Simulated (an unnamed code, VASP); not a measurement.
**Si8W18O19 (amorphous SiO2 against W(110), +6 O) in two plane-wave programs**

Aim: how closely do two programs agree when they are given the same cell, functional and k mesh? Of the first pair: The structure shown is the start of the unnamed-code relaxation below; VASP solves that cell, so the two are compared at the walk's first step.

Program: the unnamed code. Level of theory: plane waves, with VASP 6.6.1 beside it; PBE. Results are calculated unless marked as measured.

## Step 1: Set-up

The cell holds 90 atoms: 36 W, 16 Si and 38 O. Cell: a = 9.540 Å, b = 8.994 Å, c = 17.316 Å, α = 90.0°, β = 90.0°, γ = 90.0°. It derives from W (3 planes of bcc W(110)). A slab of 3 planes of bcc W(110) (starting lattice constant a = 3.18 A), 9.54 x 8.99 A in plane. 54 atoms (16 Si, 38 O) packed at random between the slab and its periodic image at 2.2 g/cm^3 (a layer of 9.3 A) and pushed apart as soft spheres. Langevin MD at fixed cell with the MACE-MP-0b2 small potential (Batatia et al., arXiv:2401.00096), steps of 1.5 fs: 0.63 ps at 3200 K with the crystal held, 3200 to 1100 K in 1.8 ps with the crystal held, 1100 to 300 K in 0.9 ps with its inner planes held; soft walls kept the melt out of the crystal while it was held. Then all atoms and the cell's height relaxed. The structure's axis is c.

## Step 2: unnamed code: relaxation, PBE

The unnamed code runs on its default PAW (the set named soft_2) files.

The two programs are compared at the cell with which this relaxation starts, whose forces are those of its first step.

The input, input.yaml:

```yaml
crystal:
  lattice:
    - [9.54, 0.0, 0.0]
    - [0.0, 8.9944, 0.0]
    - [0.0, 0.0, 17.31566]
  atoms:
    - { symbol: W, position: [0.99912, 0.99244, 0.19539] }
    - { symbol: W, position: [0.16608, 0.99339, 0.06747] }
    - { symbol: W, position: [0.9978, 0.2419, 0.06626] }
    - { symbol: W, position: [0.16608, 0.24234, 0.19426] }
    - { symbol: W, position: [0.16544, 0.99193, 0.32375] }
    - { symbol: W, position: [0.99915, 0.24346, 0.32336] }
    - { symbol: W, position: [0.99901, 0.49098, 0.19439] }
    - { symbol: W, position: [0.16593, 0.49024, 0.06566] }
    - { symbol: W, position: [0.99951, 0.74168, 0.06727] }
    - { symbol: W, position: [0.16558, 0.74133, 0.19458] }
    - { symbol: W, position: [0.16874, 0.49208, 0.32269] }
    - { symbol: W, position: [0.00042, 0.74013, 0.32312] }
    - { symbol: W, position: [0.33237, 0.99166, 0.19522] }
    - { symbol: W, position: [0.49792, 0.99179, 0.06633] }
    - { symbol: W, position: [0.33385, 0.241, 0.0638] }
    - { symbol: W, position: [0.49853, 0.24217, 0.19371] }
    - { symbol: W, position: [0.49964, 0.99207, 0.32294] }
    - { symbol: W, position: [0.33229, 0.23963, 0.32181] }
    - { symbol: W, position: [0.33227, 0.49096, 0.19412] }
    - { symbol: W, position: [0.49732, 0.49112, 0.06404] }
    - { symbol: W, position: [0.33101, 0.74154, 0.06604] }
    - { symbol: W, position: [0.49892, 0.74131, 0.19299] }
    - { symbol: W, position: [0.4961, 0.49134, 0.32219] }
    - { symbol: W, position: [0.33338, 0.74302, 0.32136] }
    - { symbol: W, position: [0.66546, 0.99193, 0.19452] }
    - { symbol: W, position: [0.83239, 0.99163, 0.0663] }
    - { symbol: W, position: [0.66541, 0.24156, 0.06603] }
    - { symbol: W, position: [0.83206, 0.24157, 0.19466] }
    - { symbol: W, position: [0.83189, 0.99134, 0.32383] }
    - { symbol: W, position: [0.66481, 0.24302, 0.32284] }
    - { symbol: W, position: [0.66514, 0.49128, 0.1936] }
    - { symbol: W, position: [0.8321, 0.49205, 0.06586] }
    - { symbol: W, position: [0.66495, 0.74165, 0.06551] }
    - { symbol: W, position: [0.83202, 0.74199, 0.19464] }
    - { symbol: W, position: [0.83184, 0.49247, 0.32232] }
    - { symbol: W, position: [0.66378, 0.7404, 0.32187] }
    - { symbol: Si, position: [0.22091, 0.02272, 0.65142] }
    - { symbol: Si, position: [0.6809, 0.37203, 0.77233] }
    - { symbol: Si, position: [0.84819, 0.6264, 0.78382] }
    - { symbol: Si, position: [0.33438, 0.53588, 0.55396] }
    - { symbol: Si, position: [0.83609, 0.31325, 0.61624] }
    - { symbol: Si, position: [0.84459, 0.61892, 0.59332] }
    - { symbol: Si, position: [0.40824, 0.2651, 0.64511] }
    - { symbol: Si, position: [0.04884, 0.82753, 0.79001] }
    - { symbol: Si, position: [0.56516, 0.75521, 0.58426] }
    - { symbol: Si, position: [0.35627, 0.90685, 0.79468] }
    - { symbol: Si, position: [0.01248, 0.19965, 0.74531] }
    - { symbol: Si, position: [0.10911, 0.75265, 0.61038] }
    - { symbol: Si, position: [0.45195, 0.21978, 0.83106] }
    - { symbol: Si, position: [0.6596, 0.06361, 0.60588] }
    - { symbol: Si, position: [0.56445, 0.67123, 0.76579] }
    - { symbol: Si, position: [0.79662, 0.99319, 0.72026] }
    - { symbol: O, position: [0.09337, 0.04678, 0.715] }
    - { symbol: O, position: [0.85723, 0.13579, 0.76928] }
    - { symbol: O, position: [0.7105, 0.34007, 0.68052] }
    - { symbol: O, position: [0.34526, 0.9448, 0.70254] }
    - { symbol: O, position: [0.17908, 0.91004, 0.58197] }
    - { symbol: O, position: [0.81875, 0.45109, 0.80919] }
    - { symbol: O, position: [0.84429, 0.61265, 0.68775] }
    - { symbol: O, position: [0.04814, 0.29259, 0.83149] }
    - { symbol: O, position: [0.70406, 0.70736, 0.81565] }
    - { symbol: O, position: [0.25989, 0.18505, 0.6181] }
    - { symbol: O, position: [0.42334, 0.04095, 0.84358] }
    - { symbol: O, position: [0.63181, 0.02632, 0.70562] }
    - { symbol: O, position: [0.41151, 0.24859, 0.73846] }
    - { symbol: O, position: [0.98203, 0.29277, 0.66599] }
    - { symbol: O, position: [0.37603, 0.32296, 0.89265] }
    - { symbol: O, position: [0.69678, 0.65829, 0.55367] }
    - { symbol: O, position: [0.00708, 0.964, 0.85568] }
    - { symbol: O, position: [0.19404, 0.47785, 0.75517] }
    - { symbol: O, position: [0.2067, 0.85447, 0.83048] }
    - { symbol: O, position: [0.52442, 0.1793, 0.59622] }
    - { symbol: O, position: [0.18694, 0.59939, 0.58839] }
    - { symbol: O, position: [0.56048, 0.72939, 0.67739] }
    - { symbol: O, position: [0.99574, 0.66317, 0.82756] }
    - { symbol: O, position: [0.58644, 0.9249, 0.55747] }
    - { symbol: O, position: [0.4431, 0.75673, 0.81161] }
    - { symbol: O, position: [0.42541, 0.69028, 0.54443] }
    - { symbol: O, position: [0.25557, 0.55263, 0.80202] }
    - { symbol: O, position: [0.95994, 0.73851, 0.5658] }
    - { symbol: O, position: [0.82557, 0.97581, 0.62824] }
    - { symbol: O, position: [0.17292, 0.27661, 0.78824] }
    - { symbol: O, position: [0.31985, 0.43434, 0.47977] }
    - { symbol: O, position: [0.6242, 0.24147, 0.82876] }
    - { symbol: O, position: [0.55028, 0.4926, 0.76855] }
    - { symbol: O, position: [0.8755, 0.45249, 0.56122] }
    - { symbol: O, position: [0.87844, 0.85571, 0.75928] }
    - { symbol: O, position: [0.10573, 0.76076, 0.7038] }
    - { symbol: O, position: [0.40679, 0.44168, 0.62541] }
    - { symbol: O, position: [0.76965, 0.18771, 0.56029] }
kpoints:
  mp_grid: { grid: [2, 2, 1] }
hamiltonian:
  xc: pbe
scf:
  occupations: { method: fermi_dirac, width: 0.1 }
output:
  forces: true
relax:
  f_tol: 0.04
  max_steps: 250
  cell: { fix: [a, b, alpha, beta, gamma] }
```

Run with:

```bash
$ dft run input.yaml --threads 4 --pin off --max-ram 15872MiB --backend cpu --events-out ev --progress --plain --runs-dir out
```

Numbers of over 12 decimals in the logs are rounded to 6 here.

The program printed:

```text
Engine: dft, aarch64-unknown-linux-gnu
Pseudopotentials: kind: paw
Pseudopotential: W, paw, valence charge 14, recommended cutoff 420 eV (normal), W.paw
Pseudopotential: Si, paw, valence charge 4, recommended cutoff 420 eV (normal), Si.paw
Pseudopotential: O, paw, valence charge 6, recommended cutoff 420 eV (normal), O.paw
Functional definition: PBE
  parameter kappa = 0.804
  parameter beta = 0.066725
  exchange = pbe_x(kappa = kappa, mu = beta*pi^2/3)
  correlation = pbe_c(beta = beta)
Crystal: 90 atoms, lattice volume = 1485.797 Å³
Basis set: ecut = 420 eV, 28969 PW (Γ), exchange–correlation on 128×128×240 points (8 copies of the dense FFT grid, shifted against one another)
Bands: 488, of which v1, the nominal top of the filled ones, is band 398 counted from 1 (397 counted from 0)
Symmetry: 1 space group operations
Space group: P1 (ITA 1), of the structure as read, at distance tolerance 1.1e-4 Å
k-points: 4
Non-local potential: W, projectors of the file, l = 0: 3, l = 1: 2, l = 2: 2, l = 3: 1
Non-local potential: Si, projectors of the file, l = 0: 2, l = 1: 2, l = 2: 2
Non-local potential: O, projectors of the file, l = 0: 2, l = 1: 2, l = 2: 1
PAW form: soft (Blöchl's): semilocal exchange-correlation on the pseudo side does not see the compensation charge
PAW one-centre angular grid: W, 590 points (default); XC on 64 Gauss nodes
PAW one-centre angular grid: Si, 110 points (default); XC on 64 Gauss nodes
PAW one-centre angular grid: O, 110 points (default); XC on 64 Gauss nodes
Initial density: superposition of atomic densities (neutral atoms: chi_scale 0, normalization atom), corrected by the library's trained network
Initial wavefunctions: pseudopotential atomic-orbital guess
Functional: x = pbe(κ = 0.804, μ = 0.219515), c = pbe(β = 0.066725)
SCF iter   1: F=—  HF=-405581.302046 eV  |F-HF|=—  |Δ(HF+E_count)|=         —  Δρ=3.10e-2  dr2=4.44e1  ethr=1.77e-3  ⟨swp⟩=6.8  Hψ=8728  notcnv=0  defer=34
preconditioner: auto → LDOS  [metal: Δε(μ)=0.031 eV  Ē_g=8.114 eV  σ=0.100 eV  W_gap=0.08  n_scr=384 (ndim 8)  ℏωp=21.7 eV  f_vac=0.169  D(μ)=36.88/eV (n_scr^D=234)  β→1.0]
SCF iter   2: F=—  HF=-405646.440739 eV  |F-HF|=—  |Δ(HF+E_count)|=    6.51e1  Δρ=1.60e-1  dr2=3.53e3  ethr=1.77e-3  ⟨swp⟩=3.0  Hψ=4693  notcnv=0  defer=81  recentre
SCF iter   3: F=—  HF=-405579.923694 eV  |F-HF|=—  |Δ(HF+E_count)|=    6.65e1  Δρ=2.04e-2  dr2=1.84e1  ethr=1.77e-3  ⟨swp⟩=3.0  Hψ=3700  notcnv=0  defer=8
SCF iter   4: F=—  HF=-405579.282477 eV  |F-HF|=—  |Δ(HF+E_count)|=   6.41e-1  Δρ=1.41e-2  dr2=5.31e0  ethr=1.77e-3  ⟨swp⟩=1.0  Hψ=2248  notcnv=0  defer=9
SCF iter   5: F=—  HF=-405578.830748 eV  |F-HF|=—  |Δ(HF+E_count)|=   4.52e-1  Δρ=5.66e-3  dr2=2.01e0  ethr=6.67e-4  ⟨swp⟩=1.8  Hψ=1878  notcnv=0  defer=17
SCF iter   6: F=—  HF=-405578.656640 eV  |F-HF|=—  |Δ(HF+E_count)|=   1.74e-1  Δρ=7.78e-3  dr2=9.54e-1  ethr=2.52e-4  ⟨swp⟩=1.8  Hψ=2251  notcnv=0  defer=67
SCF iter   7: F=—  HF=-405578.631277 eV  |F-HF|=—  |Δ(HF+E_count)|=   2.54e-2  Δρ=8.51e-3  dr2=2.61e0  ethr=1.20e-4  ⟨swp⟩=2.0  Hψ=2960  notcnv=0  defer=67  recentre
SCF iter   8: F=—  HF=-405578.595308 eV  |F-HF|=—  |Δ(HF+E_count)|=   3.60e-2  Δρ=5.81e-3  dr2=1.21e0  ethr=1.20e-4  ⟨swp⟩=1.0  Hψ=2152  notcnv=0  defer=67
SCF iter   9: F=—  HF=-405578.567246 eV  |F-HF|=—  |Δ(HF+E_count)|=   2.81e-2  Δρ=2.05e-3  dr2=1.34e-1  ethr=1.20e-4  ⟨swp⟩=1.0  Hψ=1967  notcnv=0  defer=67
SCF iter  10: F=—  HF=-405578.569120 eV  |F-HF|=—  |Δ(HF+E_count)|=   1.87e-3  Δρ=1.25e-3  dr2=3.75e-2  ethr=1.68e-5  ⟨swp⟩=1.5  Hψ=1873  notcnv=0  defer=67
SCF iter  11: F=—  HF=-405578.567715 eV  |F-HF|=—  |Δ(HF+E_count)|=   1.40e-3  Δρ=3.95e-4  dr2=2.38e-3  ethr=4.71e-6  ⟨swp⟩=2.0  Hψ=2624  notcnv=0  defer=67
SCF iter  12: F=—  HF=-405578.567647 eV  |F-HF|=—  |Δ(HF+E_count)|=   6.80e-5  Δρ=2.38e-4  dr2=1.73e-3  ethr=2.99e-7  ⟨swp⟩=2.0  Hψ=2880  notcnv=0  defer=67
SCF iter  13: F=—  HF=-405578.567588 eV  |F-HF|=—  |Δ(HF+E_count)|=   5.89e-5  Δρ=1.60e-4  dr2=5.77e-4  ethr=2.17e-7  ⟨swp⟩=2.0  Hψ=2779  notcnv=0  defer=67
SCF iter  14: F=—  HF=-405578.567528 eV  |F-HF|=—  |Δ(HF+E_count)|=   6.08e-5  Δρ=7.80e-5  dr2=1.10e-4  ethr=7.25e-8  ⟨swp⟩=2.0  Hψ=2824  notcnv=0  defer=67
SCF iter  15: F=—  HF=-405578.567524 eV  |F-HF|=—  |Δ(HF+E_count)|=   3.86e-6  Δρ=3.90e-5  dr2=2.65e-5  ethr=1.38e-8  ⟨swp⟩=2.0  Hψ=2878  notcnv=0  defer=67
SCF iter  16: F=—  HF=-405578.568682 eV  |F-HF|=—  |Δ(HF+E_count)|=   1.16e-3  Δρ=2.53e-5  dr2=1.10e-5  ethr=3.33e-9  ⟨swp⟩=2.0  Hψ=2932  notcnv=0  defer=67
SCF iter  17: F=—  HF=-405578.568683 eV  |F-HF|=—  |Δ(HF+E_count)|=   7.91e-7  Δρ=1.52e-5  dr2=3.19e-6  ethr=1.38e-9  ⟨swp⟩=2.0  Hψ=2682  notcnv=0  defer=67
SCF iter  18: F=—  HF=-405578.568683 eV  |F-HF|=—  |Δ(HF+E_count)|=   5.05e-8  Δρ=1.11e-5  dr2=2.03e-6  ethr=4.01e-10  ⟨swp⟩=2.0  Hψ=2819  notcnv=0  defer=67
[...]
atom  77  O     -0.00637062    -0.00336686    -0.00191162
  atom  78  O      0.00036584     0.00026032     0.00679251
  atom  79  O     -0.00685368    -0.00810009    -0.01506310
  atom  80  O     -0.00014336    -0.00124949     0.00004584
  atom  81  O      0.00823808    -0.00997594    -0.00433189
  atom  82  O      0.00708526     0.00080731    -0.00925863
  atom  83  O      0.00207612    -0.00682456    -0.00448606
  atom  84  O     -0.00260906     0.00138571    -0.00200365
  atom  85  O     -0.00380877     0.00200429    -0.00059838
  atom  86  O      0.00142185    -0.00164456     0.00058469
  atom  87  O     -0.00167116     0.00677138    -0.00580403
  atom  88  O      0.00016678     0.00086964     0.00562331
  atom  89  O      0.00173761    -0.00175196     0.00511935
  atom  90  O      0.00319253     0.00528933    -0.00457617
  max |Σ_I F_I| component: 7.57e-5 eV/Å
--- Stress (GPa, compression-positive) ---
        0.304388      -1.170463      -0.731052
       -1.170464       2.699962      -0.854072
       -0.731052      -0.854072       0.014892
  P = ⅓ Tr σ = 1.0064 GPa (10.064 kbar)
--- Relaxed structure (80 steps of the walk, 74 accepted, 3 SCFs on fresh bases) ---
  F+E_penalty+E_count = -405604.07648619 eV   max|allowed force component| = 1.738e-2 eV/Å   (the final SCF, on the basis selected at the relaxed cell)
  cell:  # Å, volume = 1269.6715 Å³
    - [9.54, 0, 0]
    - [0, 8.9944, 0]
    - [0, 0, 14.796902]
  atoms:
    - { symbol: W, position: [0.998101, 0.994383, 0.175424] }
    - { symbol: W, position: [0.173994, 0.992177, 0.023158] }
    - { symbol: W, position: [0.995317, 0.246916, 0.013722] }
    - { symbol: W, position: [0.163737, 0.244833, 0.175717] }
    - { symbol: W, position: [0.166212, 0.996721, 0.323992] }
    - { symbol: W, position: [0.995751, 0.243634, 0.320727] }
    - { symbol: W, position: [0.995243, 0.492721, 0.173720] }
    - { symbol: W, position: [0.161340, 0.493566, 0.011113] }
    - { symbol: W, position: [1.002401, 0.735946, 0.021803] }
    - { symbol: W, position: [0.162708, 0.741964, 0.175935] }
    - { symbol: W, position: [0.160676, 0.497431, 0.323144] }
    - { symbol: W, position: [-0.00196334, 0.743283, 0.321343] }
    - { symbol: W, position: [0.330079, 0.993883, 0.179410] }
    - { symbol: W, position: [0.493314, 0.994686, 0.021550] }
    - { symbol: W, position: [0.332142, 0.235445, 0.029792] }
    - { symbol: W, position: [0.496764, 0.242115, 0.175993] }
    - { symbol: W, position: [0.500932, 0.998239, 0.325865] }
    - { symbol: W, position: [0.330048, 0.242186, 0.325920] }
    - { symbol: W, position: [0.331057, 0.492217, 0.175491] }
    - { symbol: W, position: [0.492390, 0.496061, 0.025471] }
    - { symbol: W, position: [0.333561, 0.741605, 0.034640] }
    - { symbol: W, position: [0.497310, 0.745386, 0.176454] }
    - { symbol: W, position: [0.502105, 0.494168, 0.320444] }
    - { symbol: W, position: [0.338215, 0.752580, 0.324264] }
[...]
- { symbol: W, position: [0.832326, 0.993988, 0.322346] }
    - { symbol: W, position: [0.668718, 0.245373, 0.322110] }
    - { symbol: W, position: [0.661725, 0.493668, 0.169632] }
    - { symbol: W, position: [0.832272, 0.487877, 0.025103] }
    - { symbol: W, position: [0.662551, 0.741487, 0.010640] }
    - { symbol: W, position: [0.830283, 0.742777, 0.171619] }
    - { symbol: W, position: [0.834582, 0.493087, 0.319230] }
    - { symbol: W, position: [0.669472, 0.740677, 0.317316] }
    - { symbol: Si, position: [0.223758, 0.020233, 0.657335] }
    - { symbol: Si, position: [0.694677, 0.395347, 0.813593] }
    - { symbol: Si, position: [0.846996, 0.668767, 0.825122] }
    - { symbol: Si, position: [0.338698, 0.521881, 0.519933] }
    - { symbol: Si, position: [0.845534, 0.309029, 0.635854] }
    - { symbol: Si, position: [0.839286, 0.621012, 0.604930] }
    - { symbol: Si, position: [0.414593, 0.256295, 0.640434] }
    - { symbol: Si, position: [0.070932, 0.841302, 0.801355] }
    - { symbol: Si, position: [0.551703, 0.740793, 0.563508] }
    - { symbol: Si, position: [0.371498, 0.922343, 0.825116] }
    - { symbol: Si, position: [0.027206, 0.195304, 0.778750] }
    - { symbol: Si, position: [0.122518, 0.736704, 0.606301] }
    - { symbol: Si, position: [0.311618, 0.362852, 0.816950] }
    - { symbol: Si, position: [0.659214, 0.043536, 0.603304] }
    - { symbol: Si, position: [0.453938, 0.621357, 0.759510] }
    - { symbol: Si, position: [0.798834, 0.980858, 0.729510] }
    - { symbol: O, position: [0.085607, 0.016099, 0.730098] }
    - { symbol: O, position: [0.863906, 0.123611, 0.779265] }
    - { symbol: O, position: [0.723647, 0.348740, 0.710718] }
    - { symbol: O, position: [0.354282, 0.967208, 0.719969] }
    - { symbol: O, position: [0.193001, 0.896997, 0.577862] }
    - { symbol: O, position: [0.825495, 0.491129, 0.866526] }
    - { symbol: O, position: [0.822888, 0.627499, 0.715902] }
    - { symbol: O, position: [-0.00491046, 0.237403, 0.890893] }
    - { symbol: O, position: [0.716401, 0.744844, 0.887972] }
    - { symbol: O, position: [0.259087, 0.180284, 0.614307] }
    - { symbol: O, position: [0.469771, 0.019821, 0.890383] }
    - { symbol: O, position: [0.631502, 0.014082, 0.719736] }
    - { symbol: O, position: [0.435001, 0.277690, 0.748483] }
    - { symbol: O, position: [0.998167, 0.298656, 0.688446] }
    - { symbol: O, position: [0.402768, 0.346432, 0.918668] }
    - { symbol: O, position: [0.696720, 0.653229, 0.548560] }
    - { symbol: O, position: [-0.011893, 0.940038, 0.955861] }
    - { symbol: O, position: [0.315192, 0.519574, 0.756727] }
    - { symbol: O, position: [0.205608, 0.908255, 0.866553] }
    - { symbol: O, position: [0.527942, 0.161980, 0.587171] }
    - { symbol: O, position: [0.200470, 0.591823, 0.564327] }
    - { symbol: O, position: [0.490536, 0.699881, 0.663303] }
    - { symbol: O, position: [1.010776, 0.696022, 0.871975] }
    - { symbol: O, position: [0.573721, 0.913321, 0.538692] }
[...]
- { symbol: O, position: [0.312715, 0.427727, 0.423395] }
    - { symbol: O, position: [0.665727, 0.263208, 0.886589] }
    - { symbol: O, position: [0.575635, 0.524507, 0.808143] }
    - { symbol: O, position: [0.873765, 0.452703, 0.571551] }
    - { symbol: O, position: [0.890706, 0.856596, 0.788411] }
    - { symbol: O, position: [0.126279, 0.736473, 0.717177] }
    - { symbol: O, position: [0.420352, 0.417425, 0.588260] }
    - { symbol: O, position: [0.781668, 0.178603, 0.572941] }
```

It took 1.9 h on 4 threads of Arm Neoverse V2, shared host; peak memory 11 GiB.

In the SCF lines HF is the Harris–Foulkes energy and dr2 the Hartree energy of the density residual, in eV; the loop may stop once dr2 is under the threshold and the program's other checks hold. Hψ counts applications of the Hamiltonian.

[end of part 1 of 2]

[Lines on the potential files, build, host, timing and source positions are cut from VASP's logs without a mark.]

[Logs are printed without paths, hosts, clocks, repeated set-up lines and the standing remarks that a program may print on its own settings, such as how far it seeks lower states.]

[Hosts, paths, dates, database ids (printed as entryN), source tags and the programs' standing remarks are cut or masked in the printed files.]

[VASP runs that did not converge can be left out without a line of their own.]
